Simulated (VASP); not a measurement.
# MnGa2S4 (I-4) in VASP: electric field gradients with PBEsol

Aim: the electric field gradients of MnGa2S4 with PBEsol.

Everything below comes from runs of VASP 6.6.1. Logs are shortened: lines on timing, memory, paths and dates and some standing lists are left out, and cuts for length are marked.

## Step 1: The cell of the first run

The structure is tetragonal, space group I-4 (No. 82). Conventional cell: a = 5.453 Å, b = 5.453 Å, c = 10.287 Å, α = 90.00°, β = 90.00°, γ = 90.00°. Ga (site symmetry -4) has 4 S at 2.29 Å within 3.0 Å. Within 3.0 Å of Ga (site symmetry -4) lie 4 S at 2.29 Å. Mn (site symmetry -4) has 4 S at 2.44 Å within 3.2 Å. S (site symmetry 1) has 2 Ga at 2.29 Å and 1 Mn at 2.44 Å within 3.0 Å. Within 3.0 Å of S (site symmetry 1) lie 2 Ga at 2.29 Å and 1 Mn at 2.44 Å. Within 3.0 Å of S (site symmetry 1) lie 2 Ga at 2.29 Å and 1 Mn at 2.44 Å. S (site symmetry 1) has 2 Ga at 2.29 Å and 1 Mn at 2.44 Å within 3.0 Å.

## Step 2: Electric field gradients, PBEsol, collinear spin, ferromagnetic start

Input file INCAR:

```
ALGO = Normal
EDIFF = 1E-8
ENCUT = 520
GGA = PS
ISIF = 2
ISMEAR = -1
ISPIN = 2
KPAR = 4
LASPH = T
LCHARG = F
LEFG = T
LMAXMIX = 4
LORBIT = 11
LREAL = F
LWAVE = F
MAGMOM = 0 0 0 0 4.3 4.3 0 0 0 0 0 0 0 0
NBANDS = 80
NELM = 150
PREC = Accurate
SIGMA = 0.02
```

Input file KPOINTS:

```
k-points
0
Gamma
  2 4 4
```

Input file POSCAR:

```
MnGa2S4
1.0
   10.9054109800      0.0000000000      0.0000000000
    0.0000000000      5.4527054900      0.0000000000
   -2.7263527500     -2.7263527500      5.1436278900
Ga Mn S
4 2 8
Direct
    0.2499999976      0.4999999971     -0.0000000086
    0.7499999976      0.4999999971     -0.0000000086
    0.1250000009      0.7500000002      0.5000000032
    0.6250000009      0.7500000002      0.5000000032
    0.3750000020      0.2500000005      0.5000000072
    0.8750000020      0.2500000005      0.5000000072
    0.1761273541      0.8567007355      0.2333886906
    0.6761273541      0.8567007355      0.2333886906
    0.3116560305      0.6477452931      0.7666113112
    0.8116560305      0.6477452931      0.7666113112
    0.0716496261      0.1188660184      0.7666113116
    0.5716496261      0.1188660184      0.7666113116
    0.4405669888      0.3766879552      0.2333886848
    0.9405669888      0.3766879552      0.2333886848
```

Potentials or basis: VASP PAW PBE potentials, release 64 (Ga_d, Mn_pv, S).

Command:

```sh
cat potpaw_PBE.64/Ga_d/POTCAR potpaw_PBE.64/Mn_pv/POTCAR potpaw_PBE.64/S/POTCAR > POTCAR
mpirun -np 4 vasp_std > vasp.out
```

OUTCAR:

```text
EDIFF = 1E-8
   ENCUT = 520
   GGA = PS
   ISIF = 2
   ISMEAR = -1
   ISPIN = 2
   LASPH = T
   LORBIT = 11
   LREAL = F
   NELM = 150
   PREC = Accurate

 ion  position               nearest neighbor table
   1  0.250  0.500  1.000-  13 2.29  11 2.29   7 2.29   9 2.29
   2  0.750  0.500  1.000-  14 2.29  12 2.29   8 2.29  10 2.29
   3  0.125  0.750  0.500-   7 2.29  14 2.29   9 2.29  11 2.29
   4  0.625  0.750  0.500-   8 2.29  13 2.29  10 2.29  12 2.29
   5  0.375  0.250  0.500-  12 2.44   9 2.44   7 2.44  13 2.44
   6  0.875  0.250  0.500-  11 2.44  10 2.44   8 2.44  14 2.44
   7  0.176  0.857  0.233-   1 2.29   3 2.29   5 2.44
   8  0.676  0.857  0.233-   2 2.29   4 2.29   6 2.44
   9  0.312  0.648  0.767-   1 2.29   3 2.29   5 2.44
  10  0.812  0.648  0.767-   2 2.29   4 2.29   6 2.44
  11  0.072  0.119  0.767-   1 2.29   3 2.29   6 2.44
  12  0.572  0.119  0.767-   2 2.29   4 2.29   5 2.44
  13  0.441  0.377  0.233-   1 2.29   4 2.29   5 2.44
  14  0.941  0.377  0.233-   2 2.29   3 2.29   6 2.44

  LATTYP: Found a base centered monoclinic cell.
 ALAT       =    11.6430077194
 B/A-ratio  =     0.4683244761
 C/A-ratio  =     0.9366489521
 COS(beta)  =    -0.4683244769

  Lattice vectors:

 A1 = (   2.7263527500,   2.7263527500,  -5.1436278900)
 A2 = (   2.7263527500,  -2.7263527400,  -5.1436278900)
 A3 = ( -10.9054109800,  -0.0000000000,   0.0000000000)

Analysis of symmetry for initial positions (statically):
=====================================================================
 Subroutine PRICEL returns following result:

  LATTYP: Found a body centered tetragonal cell.
 ALAT       =     5.4527054900
 C/A-ratio  =     1.8866333050
[... 12 lines left out ...]
 Subroutine GETGRP returns: Found  1 space group operations
 (whereof  1 operations were pure point group operations)
 out of a pool of  4 trial point group operations.

The static configuration has the point symmetry C_1 .

Analysis of symmetry for dynamics (positions and initial velocities):
=====================================================================
 Subroutine PRICEL returns following result:

  LATTYP: Found a body centered tetragonal cell.
 ALAT       =     5.4527054900
 C/A-ratio  =     1.8866333050
[... 12 lines left out ...]
 Subroutine GETGRP returns: Found  1 space group operations
 (whereof  1 operations were pure point group operations)
 out of a pool of  4 trial point group operations.

The dynamic configuration has the point symmetry C_1 .

Analysis of structural, dynamic, and magnetic symmetry:
[... 3376 lines left out ...]
---------------------------------------------------------------------
   1      -3.917    -3.917     7.834    -0.000     0.002     0.002
   2      -3.917    -3.917     7.834    -0.000     0.002     0.002
   3       2.732     2.732    -5.464    -0.000     0.002     0.002
   4       2.732     2.732    -5.464    -0.000     0.002     0.002
   5      -8.132    -8.132    16.263    -0.000    -0.004    -0.004
   6      -8.132    -8.132    16.263    -0.000    -0.004    -0.004
   7      -0.382     7.316    -6.934    14.603   -81.944    13.917
   8      -0.382     7.316    -6.934    14.603   -81.944    13.917
   9       7.316    -0.382    -6.934   -14.603   -13.917   -81.944
  10       7.316    -0.382    -6.934   -14.603   -13.917   -81.944
  11       7.316    -0.382    -6.934   -14.603    13.917    81.944
  12       7.316    -0.382    -6.934   -14.603    13.917    81.944
  13      -0.382     7.316    -6.934    14.602    81.944   -13.917
  14      -0.382     7.316    -6.934    14.602    81.944   -13.917
---------------------------------------------------------------------

 Electric field gradients after diagonalization (V/A^2)
 (convention: |V_zz| > |V_xx| > |V_yy|)
----------------------------------------------------------------------
 ion       V_xx      V_yy      V_zz     asymmetry (V_yy - V_xx)/ V_zz
----------------------------------------------------------------------
   1      -3.917    -3.917     7.834       0.000
   2      -3.917    -3.917     7.834       0.000
   3       2.732     2.732    -5.464       0.000
   4       2.732     2.732    -5.464       0.000
   5      -8.132    -8.131    16.263       0.000
   6      -8.132    -8.131    16.263       0.000
   7      78.363    11.484   -89.848       0.744
   8      78.363    11.484   -89.848       0.744
   9      78.363    11.484   -89.848       0.744
  10      78.363    11.484   -89.848       0.744
  11      78.363    11.485   -89.848       0.744
  12      78.363    11.485   -89.848       0.744
  13      78.363    11.484   -89.848       0.744
  14      78.363    11.484   -89.848       0.744
----------------------------------------------------------------------

           NMR quadrupolar parameters

 Cq : quadrupolar parameter    Cq=e*Q*V_zz/h
 eta: asymmetry parameters     (V_yy - V_xx)/ V_zz
 Q  : nuclear electric quadrupole moment in mb (millibarn)
----------------------------------------------------------------------
 ion       Cq(MHz)       eta       Q (mb)
----------------------------------------------------------------------
   1       0.019       0.000       1.000
   2       0.019       0.000       1.000
   3      -0.013       0.000       1.000
   4      -0.013       0.000       1.000
   5       0.039       0.000       1.000
   6       0.039       0.000       1.000
   7      -0.217       0.744       1.000
   8      -0.217       0.744       1.000
   9      -0.217       0.744       1.000
  10      -0.217       0.744       1.000
  11      -0.217       0.744       1.000
  12      -0.217       0.744       1.000
  13      -0.217       0.744       1.000
  14      -0.217       0.744       1.000
----------------------------------------------------------------------

 total charge

# of ion       s       p       d       tot
------------------------------------------
    1        0.825   0.792  10.066  11.683
    2        0.825   0.792  10.066  11.683
    3        0.826   0.786  10.063  11.675
    4        0.826   0.786  10.063  11.675
    5        0.259   6.206   4.908  11.373
    6        0.259   6.206   4.908  11.373
    7        1.330   2.379   0.000   3.709
    8        1.330   2.379   0.000   3.709
    9        1.330   2.379   0.000   3.709
   10        1.330   2.379   0.000   3.709
   11        1.330   2.379   0.000   3.709
   12        1.330   2.379   0.000   3.709
   13        1.330   2.379   0.000   3.709
   14        1.330   2.379   0.000   3.709
--------------------------------------------------
tot         14.459  34.595  50.074  99.128

 magnetization (x)

# of ion       s       p       d       tot
------------------------------------------
    1        0.011   0.014   0.006   0.032
    2        0.011   0.014   0.006   0.032
    3        0.012   0.017   0.006   0.036
    4        0.012   0.017   0.006   0.036
    5        0.033   0.054   4.152   4.240
    6        0.033   0.054   4.152   4.240
    7        0.004   0.029   0.000   0.033
    8        0.004   0.029   0.000   0.033
    9        0.004   0.029   0.000   0.033
   10        0.004   0.029   0.000   0.033
   11        0.004   0.029   0.000   0.033
   12        0.004   0.029   0.000   0.033
   13        0.004   0.029   0.000   0.033
   14        0.004   0.029   0.000   0.033
--------------------------------------------------
tot          0.146   0.401   8.330   8.877
```

OSZICAR:

```text
N       E                     dE             d eps       ncg     rms          rms(c)
DAV:   1     0.145686154244E+04    0.14569E+04   -0.57052E+04  7424   0.204E+03
DAV:   2     0.221087383519E+03   -0.12358E+04   -0.11614E+04  6672   0.655E+02
[... 13 lines left out ...]
DAV:  16    -0.766886116229E+02   -0.23976E-05   -0.12936E-05  8520   0.407E-02    0.559E-03
DAV:  17    -0.766886123057E+02   -0.68273E-06   -0.69124E-06  9008   0.113E-02    0.437E-03
DAV:  18    -0.766886124594E+02   -0.15374E-06   -0.60876E-07  7496   0.120E-02    0.253E-03
DAV:  19    -0.766886125226E+02   -0.63217E-07   -0.15074E-07  7968   0.521E-03    0.838E-04
DAV:  20    -0.766886125587E+02   -0.36049E-07   -0.27386E-08  5272   0.156E-03    0.493E-04
DAV:  21    -0.766886125529E+02    0.58062E-08   -0.14966E-08  4752   0.879E-04
   1 F= -.76688613E+02 E0= -.76688613E+02  d E =-.166669E-11  mag=    10.0000
```

It took 8.1 min on 4 MPI ranks of Intel Xeon Platinum 8259CL at 2.50GHz (Skylake/Cascade Lake), shared host; peak memory 0.98 GiB.

What came out:

| Item | Value |
| --- | --- |
| Free energy | -76.6886 eV |
| Pressure | -1.9 GPa |
| Largest force | 0.388 eV/Å |
| Band gap on the k mesh | 1.24 eV |
| Net moment | 10.00 μB per cell |
| Site moments | Ga +0.03, +0.04 (each value once); Mn +4.24; S +0.03 μB |
| Largest electric field gradient by atom | Ga +7.8, -5.5 (each value once); Mn +16.3; S -89.8 V/Å² |
| Valence electrons inside the program's atomic spheres | Ga 11.68; Mn 11.37; S 3.71 |

Forces in eV/Å, atoms in the order of the input:
```
Ga   0.000  0.000  0.000
Ga   0.000  0.000  0.000
Ga   0.000  0.000  0.000
Ga   0.000  0.000  0.000
Mn   0.000  0.000  0.000
Mn   0.000  0.000  0.000
S    0.218  0.237  0.217
S    0.218  0.237  0.217
S    0.237 -0.218 -0.217
S    0.237 -0.218 -0.217
S   -0.237  0.218 -0.217
S   -0.237  0.218 -0.217
S   -0.218 -0.237  0.217
S   -0.218 -0.237  0.217
```

Levels at points of the mesh, in eV from the valence-band top:
Spin up:
```csv
k point,band 65,band 66,band 67,band 68,band 69,band 70,band 71,band 72
"(0.00, 0.00, 0.00)",-0.31,-0.09,0.00,0.00,1.95,3.02,3.47,3.52
"(0.50, 0.00, 0.00)",-0.36,-0.36,-0.15,-0.15,2.92,2.92,3.71,3.71
"(0.00, 0.50, 0.00)",-0.42,-0.31,-0.31,-0.24,2.68,2.83,3.47,3.78
"(0.00, 0.50, 0.50)",-0.42,-0.31,-0.31,-0.24,2.68,2.83,3.47,3.78
"(0.50, 0.50, 0.00)",-0.47,-0.47,-0.38,-0.38,3.12,3.12,3.42,3.42
"(0.50, 0.50, 0.50)",-0.49,-0.49,-0.25,-0.25,3.08,3.08,3.40,3.40
"(0.00, 0.00, 0.50)",-0.57,-0.57,-0.53,-0.31,3.02,3.03,3.10,3.10
"(0.50, 0.00, 0.50)",-0.53,-0.53,-0.16,-0.16,3.16,3.16,3.31,3.31
```
Spin down:
```
           k point  band 56  band 57  band 58  band 59  band 60  band 61
(0.00, 0.00, 0.00)    -1.01    -0.99    -0.99     1.47     1.75     1.80
(0.50, 0.00, 0.00)    -1.17    -1.01    -1.01     1.57     1.57     1.94
(0.00, 0.50, 0.00)    -1.12    -1.04    -0.98     1.76     1.80     1.97
(0.00, 0.50, 0.50)    -1.12    -1.04    -0.98     1.76     1.80     1.97
(0.50, 0.50, 0.00)    -1.35    -0.99    -0.99     1.77     1.77     1.91
(0.50, 0.50, 0.50)    -1.35    -1.07    -1.07     1.82     1.82     1.92
(0.00, 0.00, 0.50)    -1.23    -1.23    -1.04     1.24     1.51     1.80
(0.50, 0.00, 0.50)    -1.28    -1.09    -1.09     1.56     1.56     1.69
```

Electric field gradients, principal values (V/Å²):
```csv
atom,least,middle,greatest (by size)
1 Ga,-3.917,-3.917,7.834
2 Ga,-3.917,-3.917,7.834
3 Ga,2.732,2.732,-5.464
4 Ga,2.732,2.732,-5.464
5 Mn,-8.131,-8.132,16.263
6 Mn,-8.131,-8.132,16.263
7 S,11.484,78.363,-89.848
8 S,11.484,78.363,-89.848
9 S,11.484,78.363,-89.848
10 S,11.484,78.363,-89.848
11 S,11.485,78.363,-89.848
12 S,11.485,78.363,-89.848
13 S,11.484,78.363,-89.848
14 S,11.484,78.363,-89.848
```

Caveat: without QUAD_EFG the Cq values of the log hold for a quadrupole moment of 1 mb, not for the nuclei; the PAW data sets were made with another functional, which shifts forces and pressure a little; only a ferromagnetic start was run, and an antiferromagnetic order may lie lower in energy.
